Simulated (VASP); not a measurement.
# Sr2MoO4: the relaxed cell at several levels, part 3 of 3

Aim: relax Sr2MoO4 with several functionals and dispersion schemes, and compare the cells. The start is a computed cell from the Materials Project.

VASP 6.6.1, plane waves and PAW; the level of theory is named at each step.

Still holding for the runs below: This run has no spin polarisation, although Mo can carry a moment. The k-mesh is coarse for a metal.

So far. Step 3 (Relaxation with PBEsol): It ends at 13.82 Å³/atom, -1.6 % from the start, with 0.00 GPa left. The conventional cell has a = 3.902 and c = 12.705 Å. Step 4 (Relaxation with r2SCAN): It ends at 14.09 Å³/atom, +0.3 % from the start, with 0.00 GPa left. The conventional cell has a = 3.923 and c = 12.816 Å.

### Step 5. Relaxation with r2SCAN + rVV10

This step: r2SCAN with rVV10, no spin polarisation; plane waves and PAW (Sr_sv, Mo_sv, O) (VASP 6.6.1).

LUSE_VDW switches on a nonlocal correlation term for dispersion.

The input, INCAR:

```
SYSTEM = Sr2MoO4
PREC = Accurate
ENCUT = 560
EDIFF = 1E-06
NELM = 100
ISMEAR = -1
SIGMA = 0.05
LREAL = .FALSE.
ALGO = Normal
METAGGA = R2SCAN
LUSE_VDW = .TRUE.
IVDW_NL = 2
BPARAM = 11.95
CPARAM = 0.0093
LASPH = .TRUE.
NBANDS = 36
LORBIT = 11
LWAVE = .FALSE.
LCHARG = .FALSE.
KPAR = 8
IBRION = 2
NSW = 60
ISIF = 3
EDIFFG = -0.01
```

The input, POSCAR:

```
Sr2MoO4
1.0
    0.0000000000     -3.8935614830      0.0000000000
   -3.8935614830      0.0000000000      0.0000000000
    1.9467807415     -1.9467807415     -6.4837030641
Sr Mo O
2 1 4
Direct
    0.3510579900      0.6489420100      0.2978840200
    0.6489420100      0.3510579900      0.7021159800
    0.0000000000      0.0000000000      0.0000000000
    0.5000000000      0.0000000000      0.0000000000
    0.0000000000      0.5000000000      0.0000000000
    0.8368215200      0.1631784800      0.3263569600
    0.1631784800      0.8368215200      0.6736430400
```

The input, KPOINTS:

```
Automatic mesh
0
Gamma
5 5 5
0 0 0
```

Potentials, in the order of the species: Sr_sv, Mo_sv and O (PBE family, release 64).

Launch:

```sh
> mpirun -np 8 vasp_std
```

Log:

```text
[banner, memory and clock lines left out]
running    8 mpi-ranks, on    1 nodes
[...]
[... a notice as in an earlier step ...]

|                                                                             |
|               ----> ADVICE to this user running VASP <----                  |
|                                                                             |
|     You have switched on vdW-DFT.                                           |
|     This routine was written and supplied by Jiri Klimes. We recommend      |
|     that you carefully read and cite the following publications:            |
|       J. Klimes, D.R. Bowler, A. Michelides                                 |
|          J. Phys.: Cond Matt. 22 022201 (2010)                              |
|       J. Klimes, D.R. Bowler, A. Michelides                                 |
|          Phys. Rev. B. 83, 195131 (2011)                                    |
|     and references therein.                                                 |
[...]
Total rVV10 correction in eV:      1.3664455    58.1267400
Total rVV10 correction in eV:      1.3664455    58.1267400
Total rVV10 correction in eV:      1.3664455    58.1267400
Total rVV10 correction in eV:      1.3664379    58.1267400
Total rVV10 correction in eV:      1.3664379    58.1267400
Total rVV10 correction in eV:      1.3664379    58.1267400
Total rVV10 correction in eV:      1.3664379    58.1267400
Total rVV10 correction in eV:      1.3664379    58.1267400
Total rVV10 correction in eV:      1.3664379    58.1267400
Total rVV10 correction in eV:      1.3664379    58.1267400
Total rVV10 correction in eV:      1.3664379    58.1267400
   1 F= -.97893588E+02 E0= -.97874514E+02  d E =-.978936E+02
[... from here on, the cycles between the ionic steps are left out ...]
   2 F= -.97906139E+02 E0= -.97890083E+02  d E =-.125510E-01
   3 F= -.97906347E+02 E0= -.97889921E+02  d E =-.127581E-01
   4 F= -.97910582E+02 E0= -.97895487E+02  d E =-.423521E-02
   5 F= -.97910582E+02 E0= -.97895490E+02  d E =-.423502E-02
   6 F= -.97911818E+02 E0= -.97896923E+02  d E =-.123622E-02
 trial-energy change:   -0.001236  1 .order   -0.001238   -0.002256   -0.000220
 step:   1.0830(harm=  1.0830)  dis= 0.00841  next Energy=   -97.911831 (dE=-0.125E-02)
 reached required accuracy - stopping structural energy minimisation
```

The job ended after 7.5 min (8 MPI ranks of AMD EPYC 7R43, shared host; peak memory 3.6 GiB; 60 min of CPU time).

Parts of OUTCAR (step 5):

```text
  Total       -0.0364960     -0.0364960     -0.0269363      0.0000000     -0.0000000     -0.0000000
  in kB       -0.5977789     -0.5977789     -0.4411978      0.0000000     -0.0000000     -0.0000000
  external PRESSURE =      -0.5455852 kB  Pullay stress =       0.0000000 kB

 POSITION                                       TOTAL-FORCE (eV/Angst)
 -----------------------------------------------------------------------------------
     -1.95626     -1.95626     -1.88245         0.000000      0.000000      0.008749
      0.00000     -3.91252     -4.50758         0.000000      0.000000     -0.008749
     -0.00000     -0.00000      0.00000         0.000000      0.000000      0.000000
     -1.95626     -3.91252     -6.39003         0.000000     -0.000000      0.000000
     -1.95626     -3.91252      0.00000        -0.000000      0.000000      0.000000
      0.00000     -3.91252     -2.07881         0.000000     -0.000000     -0.007493
     -1.95626     -1.95626     -4.31121        -0.000000      0.000000      0.007493
 -----------------------------------------------------------------------------------
    total drift:                               -0.000000     -0.000000     -0.000000

  FREE ENERGIE OF THE ION-ELECTRON SYSTEM (eV)
  ---------------------------------------------------
  free  energy   TOTEN  =       -97.9118177416 eV

  energy  without entropy=      -97.8820281579  energy(sigma->0) =      -97.89692295

[... 2 parts as in an earlier step ...]

[... 2 further parts left out ...]
[key lines of the parts left out:]
E-fermi :   6.1427
```

Relaxation path:

| step | energy less that of the first step (eV) | largest force (eV/Å) | pressure (GPa) | volume (Å³) |
| --- | --- | --- | --- | --- |
| 1 | 0.0000 | 0.2165 | -0.84 | 98.29 |
| 2 | -0.0126 | 0.1736 | 0.98 | 97.24 |
| 3 | -0.0128 | 0.1654 | 0.76 | 97.35 |
| 4 | -0.0170 | 0.1135 | -0.23 | 97.95 |
| 5 | -0.0170 | 0.1134 | -0.23 | 97.95 |
| 6 | -0.0182 | 0.0087 | -0.05 | 97.82 |

| conventional cell, symmetrised | before | after | change |
| --- | --- | --- | --- |
| a (Å) | 3.894 | 3.913 | +0.5 % |
| b (Å) | 3.894 | 3.913 | +0.5 % |
| c (Å) | 12.967 | 12.780 | -1.4 % |
| volume (Å³/atom) | 14.04 | 13.97 | -0.5 % |

The atoms that moved most (Å, as changes of fractional coordinates times the final cell):

| atom | dx | dy | dz | length |
| --- | --- | --- | --- | --- |
| Sr1 | 0.000 | 0.000 | 0.021 | 0.021 |
| Sr2 | 0.000 | 0.000 | -0.021 | 0.021 |
| O7 | 0.000 | 0.000 | -0.007 | 0.007 |
| O6 | 0.000 | 0.000 | 0.007 | 0.007 |

Final coordinates:

```cif
data_structure
_symmetry_space_group_name_H-M 'P 1'
_symmetry_Int_Tables_number 1
_cell_length_a 3.9125
_cell_length_b 3.9125
_cell_length_c 6.9632
_cell_angle_alpha 106.316
_cell_angle_beta 73.684
_cell_angle_gamma 90.000
_cell_volume 97.82
loop_
_atom_site_label
_atom_site_type_symbol
_atom_site_fract_x
_atom_site_fract_y
_atom_site_fract_z
_atom_site_occupancy
Sr1 Sr 0.35270 0.64730 0.29459 1
Sr2 Sr 0.64730 0.35270 0.70541 1
Mo3 Mo 0.00000 0.00000 0.00000 1
O4 O 0.50000 0.00000 0.00000 1
O5 O 0.00000 0.50000 0.00000 1
O6 O 0.83734 0.16266 0.32532 1
O7 O 0.16266 0.83734 0.67468 1
```

It ends at 13.97 Å³/atom, -0.5 % from the start, with -0.05 GPa left. The conventional cell has a = 3.913 and c = 12.780 Å. Against plain r2SCAN, the dispersion term moves a by -0.3 % and c by -0.3 %.

### Step 6. Relaxation with optB88-vdW

This step: optB88-vdW, no spin polarisation; plane waves and PAW (Sr_sv, Mo_sv, O) (VASP 6.6.1).

optB88-vdW pairs nonlocal correlation with a B88-type exchange refitted to the binding of molecular dimers.

INCAR: that of step 5 with these lines changed.

```diff
@@ -9,7 +9,7 @@
 ALGO = Normal
-METAGGA = R2SCAN
+GGA = BO
+AGGAC = 0
 LUSE_VDW = .TRUE.
-IVDW_NL = 2
-BPARAM = 11.95
-CPARAM = 0.0093
+PARAM1 = 0.1833333333
+PARAM2 = 0.22
 LASPH = .TRUE.
```

POSCAR is that of step 5.

KPOINTS is that of step 5.

Launch:

```sh
> mpirun -np 8 vasp_std
```

Log:

```text
[banner, memory and clock lines left out]
running    8 mpi-ranks, on    1 nodes
[...]
[... a notice as in an earlier step ...]

 [... a notice as in an earlier step ...]

 [... a notice as in an earlier step ...]

 LDA part: xc-table for (Slater+PW92), standard interpolation
 POSCAR, INCAR and KPOINTS ok, starting setup
[...]
entering main loop
       N       E                     dE             d eps       ncg     rms          rms(c)
DAV:   1     0.482792983074E+03    0.48279E+03   -0.33555E+04  1296   0.168E+03
DAV:   2    -0.179349896949E+02   -0.50073E+03   -0.49211E+03  1604   0.411E+02
DAV:   3    -0.476908005480E+02   -0.29756E+02   -0.29568E+02  1816   0.966E+01
DAV:   4    -0.483597780317E+02   -0.66898E+00   -0.66247E+00  1888   0.116E+01
[...]
DAV:  13    -0.384830856877E+02   -0.50854E-05   -0.28645E-05  1876   0.298E-02    0.126E-02
DAV:  14    -0.384830891088E+02   -0.34210E-05   -0.55950E-06  1496   0.137E-02    0.502E-03
DAV:  15    -0.384830898704E+02   -0.76163E-06   -0.14816E-06  1136   0.652E-03
   1 F= -.38483090E+02 E0= -.38464226E+02  d E =-.384831E+02
[... from here on, the cycles between the ionic steps are left out ...]
   2 F= -.38493963E+02 E0= -.38475987E+02  d E =-.108733E-01
   3 F= -.38497511E+02 E0= -.38479196E+02  d E =-.144215E-01
   4 F= -.38501505E+02 E0= -.38484502E+02  d E =-.399322E-02
   5 F= -.38501642E+02 E0= -.38484949E+02  d E =-.413075E-02
   6 F= -.38502764E+02 E0= -.38486314E+02  d E =-.112210E-02
   7 F= -.38502885E+02 E0= -.38486541E+02  d E =-.124309E-02
[...]
reached required accuracy - stopping structural energy minimisation
```

Run time: 6.2 min. Hardware: 8 MPI ranks; peak memory 4.2 GiB; 50 min of CPU time.

From OUTCAR (step 6):

```text
  Total       -0.0103299     -0.0103299      0.0060739      0.0000000      0.0000000      0.0000000
  in kB       -0.1664825     -0.1664825      0.0978898      0.0000000      0.0000000      0.0000000
  external PRESSURE =      -0.0783584 kB  Pullay stress =       0.0000000 kB

 POSITION                                       TOTAL-FORCE (eV/Angst)
 -----------------------------------------------------------------------------------
     -1.96667     -1.96667     -1.89592        -0.000000      0.000000     -0.000273
      0.00000     -3.93333     -4.52973         0.000000     -0.000000      0.000273
      0.00000     -0.00000     -0.00000         0.000000     -0.000000     -0.000000
      1.96667     -3.93333     -6.42565         0.000000      0.000000     -0.000000
     -1.96667     -0.00000      0.00000        -0.000000     -0.000000     -0.000000
      0.00000     -3.93333     -2.09468         0.000000     -0.000000     -0.002347
     -1.96667     -1.96667     -4.33096        -0.000000      0.000000      0.002347
 -----------------------------------------------------------------------------------
    total drift:                                0.000000     -0.000000     -0.000000

  FREE ENERGIE OF THE ION-ELECTRON SYSTEM (eV)
  ---------------------------------------------------
  free  energy   TOTEN  =       -38.5028851930 eV

  energy  without entropy=      -38.4701971921  energy(sigma->0) =      -38.48654119

[... 2 parts as in an earlier step ...]

[... 2 further parts left out ...]
[key lines of the parts left out:]
E-fermi :   5.8126
```

It ends at 14.20 Å³/atom, +1.1 % from the start, with -0.01 GPa left. The conventional cell has a = 3.933 and c = 12.851 Å.

### Step 7. Relaxation with rev-vdW-DF2

This step: rev-vdW-DF2, no spin polarisation; plane waves and PAW (Sr_sv, Mo_sv, O) (VASP 6.6.1).

rev-vdW-DF2 revises the exchange of vdW-DF2 for solids.

INCAR: that of step 6 with these lines changed.

```diff
@@ -9,7 +9,8 @@
 ALGO = Normal
-GGA = BO
+GGA = MK
 AGGAC = 0
 LUSE_VDW = .TRUE.
-PARAM1 = 0.1833333333
-PARAM2 = 0.22
+PARAM1 = 0.1234
+PARAM2 = 0.711357
+ZAB_VDW = -1.8867
 LASPH = .TRUE.
```

POSCAR is that of step 6.

KPOINTS is that of step 6.

Launch:

```sh
> mpirun -np 8 vasp_std
```

Log:

```text
[... set-up lines as in an earlier step ...]
 entering main loop
       N       E                     dE             d eps       ncg     rms          rms(c)
DAV:   1     0.478984606855E+03    0.47898E+03   -0.33488E+04  1296   0.168E+03
DAV:   2    -0.191575576590E+02   -0.49814E+03   -0.48950E+03  1604   0.410E+02
DAV:   3    -0.487833870280E+02   -0.29626E+02   -0.29436E+02  1832   0.962E+01
DAV:   4    -0.494365768040E+02   -0.65319E+00   -0.64642E+00  1880   0.114E+01
[...]
DAV:  13    -0.402851354129E+02   -0.71713E-05   -0.36409E-05  2048   0.327E-02    0.133E-02
DAV:  14    -0.402851377182E+02   -0.23053E-05   -0.50595E-06  1380   0.120E-02    0.495E-03
DAV:  15    -0.402851381782E+02   -0.46001E-06   -0.12299E-06  1076   0.639E-03
   1 F= -.40285138E+02 E0= -.40266657E+02  d E =-.402851E+02
[... from here on, the cycles between the ionic steps are left out ...]
   2 F= -.40297366E+02 E0= -.40280579E+02  d E =-.122281E-01
   3 F= -.40297547E+02 E0= -.40281024E+02  d E =-.124087E-01
   4 F= -.40300232E+02 E0= -.40284669E+02  d E =-.268479E-02
   5 F= -.40300241E+02 E0= -.40284741E+02  d E =-.269409E-02
   6 F= -.40301095E+02 E0= -.40285637E+02  d E =-.853532E-03
   7 F= -.40301141E+02 E0= -.40285674E+02  d E =-.900043E-03
[...]
reached required accuracy - stopping structural energy minimisation
```

The job ended after 5.9 min (8 MPI ranks; peak memory 4.2 GiB; 47 min of CPU time).

From OUTCAR (step 7):

```text
  Total       -0.0021706     -0.0021706     -0.0124660      0.0000000      0.0000000      0.0000000
  in kB       -0.0352911     -0.0352911     -0.2026773      0.0000000      0.0000000      0.0000000
  external PRESSURE =      -0.0910865 kB  Pullay stress =       0.0000000 kB

 POSITION                                       TOTAL-FORCE (eV/Angst)
 -----------------------------------------------------------------------------------
     -1.96118     -1.96118     -1.88653         0.000000      0.000000     -0.001681
      0.00000     -3.92237     -4.51872         0.000000      0.000000      0.001681
      0.00000     -0.00000     -0.00000         0.000000      0.000000      0.000000
      0.00000     -1.96118      0.00000         0.000000      0.000000      0.000000
     -1.96118     -0.00000     -0.00000         0.000000      0.000000      0.000000
      0.00000     -3.92237     -2.08630        -0.000000      0.000000     -0.002311
     -1.96118     -1.96118     -4.31895         0.000000     -0.000000      0.002311
 -----------------------------------------------------------------------------------
    total drift:                               -0.000000     -0.000000     -0.000000

  FREE ENERGIE OF THE ION-ELECTRON SYSTEM (eV)
  ---------------------------------------------------
  free  energy   TOTEN  =       -40.3011410268 eV

  energy  without entropy=      -40.2702068872  energy(sigma->0) =      -40.28567396

[... 2 parts as in an earlier step ...]

[... 2 further parts left out ...]
[key lines of the parts left out:]
E-fermi :   5.9368
```

It ends at 14.08 Å³/atom, +0.3 % from the start, with -0.01 GPa left. The conventional cell has a = 3.922 and c = 12.810 Å.

### Step 8. Relaxation with SCAN

This step: SCAN, no spin polarisation; plane waves and PAW (Sr_sv, Mo_sv, O) (VASP 6.6.1).

SCAN adds the kinetic-energy density; it is numerically more delicate than r2SCAN.

INCAR: that of step 7 with these lines changed.

```diff
@@ -9,8 +9,3 @@
 ALGO = Normal
-GGA = MK
-AGGAC = 0
-LUSE_VDW = .TRUE.
-PARAM1 = 0.1234
-PARAM2 = 0.711357
-ZAB_VDW = -1.8867
+METAGGA = SCAN
 LASPH = .TRUE.
```

POSCAR is that of step 7.

KPOINTS is that of step 7.

Launch:

```sh
> mpirun -np 8 vasp_std
```

Log:

```text
[... set-up lines as in an earlier step ...]
 entering main loop
       N       E                     dE             d eps       ncg     rms          rms(c)
DAV:   1     0.388658441753E+03    0.38866E+03   -0.34148E+04  1296   0.172E+03
DAV:   2    -0.120758002436E+03   -0.50942E+03   -0.50050E+03  1588   0.420E+02
DAV:   3    -0.152360085542E+03   -0.31602E+02   -0.31340E+02  1832   0.984E+01
DAV:   4    -0.153676124306E+03   -0.13160E+01   -0.12797E+01  2064   0.140E+01
[...]
DAV:  14    -0.123441695950E+03   -0.65585E-05   -0.19150E-05  1532   0.249E-02    0.980E-03
DAV:  15    -0.123441697985E+03   -0.20350E-05   -0.25896E-06  1112   0.104E-02    0.375E-03
DAV:  16    -0.123441697380E+03    0.60498E-06   -0.14336E-06   908   0.628E-03
   1 F= -.12344170E+03 E0= -.12342247E+03  d E =-.123442E+03
[... from here on, the cycles between the ionic steps are left out ...]
   2 F= -.12345468E+03 E0= -.12343829E+03  d E =-.129860E-01
   3 F= -.12345474E+03 E0= -.12343852E+03  d E =-.130391E-01
   4 F= -.12345751E+03 E0= -.12344213E+03  d E =-.277373E-02
   5 F= -.12345751E+03 E0= -.12344213E+03  d E =-.277338E-02
   6 F= -.12345856E+03 E0= -.12344357E+03  d E =-.104709E-02
   7 F= -.12345857E+03 E0= -.12344355E+03  d E =-.105665E-02
   8 F= -.12345856E+03 E0= -.12344354E+03  d E =-.105373E-02
   9 F= -.12345857E+03 E0= -.12344350E+03  d E =-.814389E-05
 trial-energy change:   -0.000008  1 .order   -0.000009   -0.000016   -0.000002
 step:   1.1382(harm=  1.1382)  dis= 0.00067  next Energy=  -123.458572 (dE=-0.893E-05)
 reached required accuracy - stopping structural energy minimisation
```

It took 5.5 min on 8 MPI ranks; peak memory 2.2 GiB; 44 min of CPU time.

OUTCAR, selected parts (step 8):

```text
  Total       -0.0092089     -0.0092089     -0.0198092      0.0000000      0.0000000     -0.0000000
  in kB       -0.1503257     -0.1503257     -0.3233649      0.0000000      0.0000000     -0.0000000
  external PRESSURE =      -0.2080054 kB  Pullay stress =       0.0000000 kB

 POSITION                                       TOTAL-FORCE (eV/Angst)
 -----------------------------------------------------------------------------------
     -1.95790     -1.95790     -1.88598        -0.000000      0.000000     -0.002222
      0.00000     -3.91580     -4.51496         0.000000     -0.000000      0.002222
      0.00000     -0.00000     -0.00000        -0.000000     -0.000000      0.000000
      0.00000     -1.95790      0.00000        -0.000000      0.000000      0.000000
     -1.95790     -0.00000     -0.00000        -0.000000     -0.000000      0.000000
      0.00000     -3.91580     -2.07915         0.000000     -0.000000     -0.001487
     -1.95790     -1.95790     -4.32179         0.000000      0.000000      0.001487
 -----------------------------------------------------------------------------------
    total drift:                                0.000000      0.000000      0.000000

  FREE ENERGIE OF THE ION-ELECTRON SYSTEM (eV)
  ---------------------------------------------------
  free  energy   TOTEN  =      -123.4585717055 eV

  energy  without entropy=     -123.4284280395  energy(sigma->0) =     -123.44349987

[... 2 parts as in an earlier step ...]

[... 2 further parts left out ...]
[key lines of the parts left out:]
E-fermi :   6.1038
```

It ends at 14.02 Å³/atom, -0.1 % from the start, with -0.02 GPa left. The conventional cell has a = 3.916 and c = 12.802 Å.

### Step 9. The cells as a table

This step: relaxed cells at several levels; plane waves and PAW (VASP 6.6.1).

This step runs nothing: it gathers the runs above.

Lengths are those of the conventional cell; cost is the wall time of each run, as given at its step, times its ranks, without the set-up around it. Results by level, by row:

| level | volume (Å³/atom) | change from the start (%) | a (Å) | c (Å) | cost (core minutes) |
| --- | --- | --- | --- | --- | --- |
| LDA | 13.46 | -4.1 | 3.871 | 12.57 | 8.67 |
| PBEsol | 13.82 | -1.6 | 3.902 | 12.71 | 12 |
| r2SCAN | 14.09 | 0.3 | 3.923 | 12.82 | 33.6 |
| r2SCAN + rVV10 | 13.97 | -0.5 | 3.913 | 12.78 | 60.1 |
| optB88-vdW | 14.2 | 1.1 | 3.933 | 12.85 | 49.7 |
| rev-vdW-DF2 | 14.08 | 0.3 | 3.922 | 12.81 | 47.2 |
| SCAN | 14.02 | -0.1 | 3.916 | 12.8 | 44 |

### Step 10. Results

- volume, LDA: 13.46 Å³/atom
- volume, PBEsol: 13.82 Å³/atom
- volume, r2SCAN: 14.09 Å³/atom
- volume, r2SCAN + rVV10: 13.97 Å³/atom
- volume, optB88-vdW: 14.20 Å³/atom
- volume, rev-vdW-DF2: 14.08 Å³/atom
- volume, SCAN: 14.02 Å³/atom

In words: For Sr2MoO4 the levels give volumes between 13.46 Å³/atom (LDA) and 14.20 Å³/atom (optB88-vdW), a spread of 5.5 %, while the cost of the finished runs spans a factor of 6.9. The costs hold the number of ionic steps as well as the price of the functional. Adding rVV10 to r2SCAN changes the volume by -0.8 % (a by -0.3 % and c by -0.3 %). Within 0.02 Å all end in space group I4/mmm; the runs can't lower the symmetry of the start. The k-sampling is coarse for a metal, so the Fermi level, pressures and the shape of the cell carry errors. Magnetism was not tested. Each is a single relaxation on the plane waves of the start cell, so larger changes of volume carry a basis-set error that was not tested here. Zero-point and thermal expansion are not included.

[Lines on the potential files, build, host, timing and source positions are cut from VASP's logs without a mark.]

[Logs are printed without paths, hosts, clocks, repeated set-up lines and the standing remarks that a program may print on its own settings, such as how far it seeks lower states.]

[Hosts, paths, dates, database ids (printed as entryN), source tags and the programs' standing remarks are cut or masked in the printed files.]

[A measured line is paired with the nearest computed mode of its activity, which favours agreement.]

[In band tables of VASP the shares of atoms and orbitals are scaled to a sum of 1 inside the atoms' spheres.]
